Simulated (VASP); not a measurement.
# ScCo (Pm-3m) in VASP: settings compared, part 2 of 2

VASP 6.6.1. The steps go on from the part before.

### Step 3. Single point, PBEsol, collinear spin, ferromagnetic start

File INCAR:

```
SYSTEM = ScCo
ALGO = Normal
EDIFF = 1E-6
ENCUT = 520
GGA = PS
ISIF = 2
ISMEAR = 0
ISPIN = 2
LASPH = .True.
LCHARG = .False.
LMAXMIX = 4
LORBIT = 11
LREAL = .False.
LWAVE = .False.
MAGMOM = 0 2.5
NBANDS = 21
NELM = 150
PREC = Accurate
SIGMA = 0.05
```

File KPOINTS:

```
k-points
0
Gamma
  11 11 11
  0 0 0
```

File POSCAR:

```
ScCo
1.0
    3.1450000000      0.0000000000      0.0000000000
    0.0000000000      3.1450000000      0.0000000000
    0.0000000000      0.0000000000      3.1450000000
Sc Co
1 1
Direct
    0.5000000000      0.5000000000      0.5000000000
    0.0000000000      0.0000000000      0.0000000000
```

Potentials or basis: VASP PAW PBE potentials, release 64 (Sc_sv, Co).

On the command line:

```bash
> cat potpaw_PBE.64/Sc_sv/POTCAR potpaw_PBE.64/Co/POTCAR > POTCAR
> mpirun -np 1 vasp_std > vasp.out
```

Run time: 61 s. Hardware: 1 thread of AMD EPYC 7R13 (Zen 3), shared host; peak memory 0.15 GiB.

The run converged. Its results:

```
Free energy                                           : -15.0217 eV
Pressure                                              : -8.0 GPa
Band gap on the k mesh                                : zero (filled and empty bands overlap)
Net moment                                            : 0.00 μB per cell
Valence electrons inside the program's atomic spheres : Sc 9.56; Co 8.17
```

Levels at points of the mesh, in eV from the Fermi level:
Spin up:
```tsv
k point	band 6	band 7	band 8	band 9	band 10	band 11	band 12	band 13	band 14	band 15
(0.00, 0.00, 0.00)	-2.65	-2.65	-0.77	-0.77	-0.77	1.82	1.82	4.32	4.32	4.32
```
Spin down:
```csv
k point,band 7,band 8,band 9,band 10,band 11,band 12,band 13,band 14
"(0.00, 0.00, 0.00)",-2.65,-0.77,-0.77,-0.77,1.82,1.82,4.32,4.32
```

Caveat: the cell stands under tension; the moments typed at the start vanished in this run; the PAW data sets were made with another functional, which shifts forces and pressure a little.

### Step 4. Single point, LDA, collinear spin, ferromagnetic start

File INCAR:

```
PREC = Accurate
ENCUT = 520
EDIFF = 1E-6
ISMEAR = 0
SIGMA = 0.05
LREAL = F
LASPH = T
NELM = 150
ALGO = Normal
ISIF = 2
LWAVE = F
LCHARG = F
ISPIN = 2
MAGMOM = 0 2.5
LORBIT = 11
LMAXMIX = 4
NBANDS = 21
```

File KPOINTS:

```
Automatic mesh
0
Gamma
  11 11 11
```

POSCAR is that of step 3.

Potentials or basis: VASP PAW LDA potentials, release 64 (Sc_sv, Co).

On the command line:

```bash
> cat potpaw_LDA.64/Sc_sv/POTCAR potpaw_LDA.64/Co/POTCAR > POTCAR
> mpirun -np 1 vasp_std > vasp.out
```

OUTCAR:

```text
PREC = Accurate
   ENCUT = 520
   EDIFF = 1E-6
   ISMEAR = 0
   LREAL = F
   LASPH = T
   NELM = 150
   ISIF = 2
   ISPIN = 2
   LORBIT = 11

 ion  position               nearest neighbor table
   1  0.500  0.500  0.500-   2 2.72   2 2.72   2 2.72   2 2.72   2 2.72   2 2.72   2 2.72   2 2.72

   2  0.000  0.000  0.000-   1 2.72   1 2.72   1 2.72   1 2.72   1 2.72   1 2.72   1 2.72   1 2.72

  LATTYP: Found a simple cubic cell.
 ALAT       =     3.1450000000

  Lattice vectors:

 A1 = (   3.1450000000,   0.0000000000,   0.0000000000)
 A2 = (   0.0000000000,   3.1450000000,   0.0000000000)
 A3 = (   0.0000000000,   0.0000000000,   3.1450000000)

Analysis of symmetry for initial positions (statically):
=====================================================================
 Subroutine PRICEL returns:
 Original cell was already a primitive cell.

 Routine SETGRP: Setting up the symmetry group for a
 simple cubic supercell.

 Subroutine GETGRP returns: Found 48 space group operations
 (whereof 48 operations were pure point group operations)
[... 767 lines left out ...]

 spin component 2

 k-point     1 :       0.0000    0.0000    0.0000
  band No.  band energies     occupation
      1     -42.0688      1.00000
      2     -20.9050      1.00000
      3     -20.9050      1.00000
      4     -20.9050      1.00000
      5      -0.2461      1.00000
      6       3.5526      1.00000
[... 565 lines left out ...]
     20      22.9108      0.00000
     21      23.6213      0.00000

 [... further k-points ...]
[... 5 lines left out ...]
  --------------------------------------------------------------------------------------
  -------------------------------------------------------------------------------------
  Total       -2.3836319     -2.3836319     -2.3836319      0.0000000      0.0000000     -0.0000000
  in kB     -122.7687472   -122.7687472   -122.7687472      0.0000000      0.0000000     -0.0000000
  external PRESSURE =    -122.7687472 kB  Pullay stress =       0.0000000 kB

 VOLUME and BASIS-vectors are now :
 -----------------------------------------------------------------------------
  energy-cutoff  :      520.00
  volume of cell :       31.11
      direct lattice vectors                 reciprocal lattice vectors
     3.145000000  0.000000000  0.000000000     0.317965024  0.000000000  0.000000000
     0.000000000  3.145000000  0.000000000     0.000000000  0.317965024  0.000000000
     0.000000000  0.000000000  3.145000000     0.000000000  0.000000000  0.317965024

 POSITION                                       TOTAL-FORCE (eV/Angst)
 -----------------------------------------------------------------------------------
      1.57250      1.57250      1.57250         0.000000      0.000000      0.000000
      0.00000      0.00000      0.00000         0.000000      0.000000      0.000000
 -----------------------------------------------------------------------------------
    total drift:                                0.000000      0.000000     -0.000000

  FREE ENERGIE OF THE ION-ELECTRON SYSTEM (eV)
  ---------------------------------------------------
  free  energy   TOTEN  =       -15.5863342389 eV

  energy  without entropy=      -15.5859367889  energy(sigma->0) =      -15.58613551

 total charge

# of ion       s       p       d       tot
------------------------------------------
    1        2.284   6.181   1.112   9.577
    2        0.487   0.315   7.391   8.193
--------------------------------------------------
tot          2.771   6.495   8.503  17.770

 magnetization (x)

# of ion       s       p       d       tot
------------------------------------------
    1        0.000   0.000   0.000   0.000
    2        0.000   0.000  -0.000  -0.000
--------------------------------------------------
tot          0.000   0.000  -0.000  -0.000
```

OSZICAR:

```text
N       E                     dE             d eps       ncg     rms          rms(c)
DAV:   1     0.174397938686E+03    0.17440E+03   -0.88814E+03  4880   0.110E+03
DAV:   2    -0.101184708288E+02   -0.18452E+03   -0.17716E+03  4733   0.320E+02
DAV:   3    -0.166817648584E+02   -0.65633E+01   -0.64124E+01  5904   0.818E+01
DAV:   4    -0.168206321340E+02   -0.13887E+00   -0.13874E+00  6413   0.100E+01
DAV:   5    -0.168268755884E+02   -0.62435E-02   -0.62429E-02  6311   0.193E+00    0.138E+01
DAV:   6    -0.201105357512E+02   -0.32837E+01   -0.21377E+01  5722   0.520E+01    0.194E+01
DAV:   7    -0.156933740616E+02    0.44172E+01   -0.10962E+01  6160   0.366E+01    0.391E+00
DAV:   8    -0.155938954609E+02    0.99479E-01   -0.43157E-01  7594   0.643E+00    0.146E+00
DAV:   9    -0.155866508997E+02    0.72446E-02   -0.70490E-02  6864   0.190E+00    0.753E-01
DAV:  10    -0.155861757645E+02    0.47514E-03   -0.95027E-03  7453   0.712E-01    0.250E-01
DAV:  11    -0.155863284162E+02   -0.15265E-03   -0.63665E-04  6458   0.218E-01    0.101E-01
DAV:  12    -0.155863336217E+02   -0.52055E-05   -0.35719E-05  6922   0.497E-02    0.506E-02
DAV:  13    -0.155863342389E+02   -0.61717E-06   -0.28480E-06  5485   0.173E-02
   1 F= -.15586334E+02 E0= -.15586136E+02  d E =-.397450E-03  mag=    -0.0004
```

It took 42 s on 1 thread of AMD EPYC 7R13 (Zen 3), shared host; peak memory 0.14 GiB.

What came out:

```
Free energy                                           : -15.5863 eV
Pressure                                              : -12.3 GPa
Band gap on the k mesh                                : zero (filled and empty bands overlap)
Net moment                                            : 0.00 μB per cell
Valence electrons inside the program's atomic spheres : Sc 9.58; Co 8.19
```

Caveat: the cell stands under tension; the moments typed at the start vanished in this run.
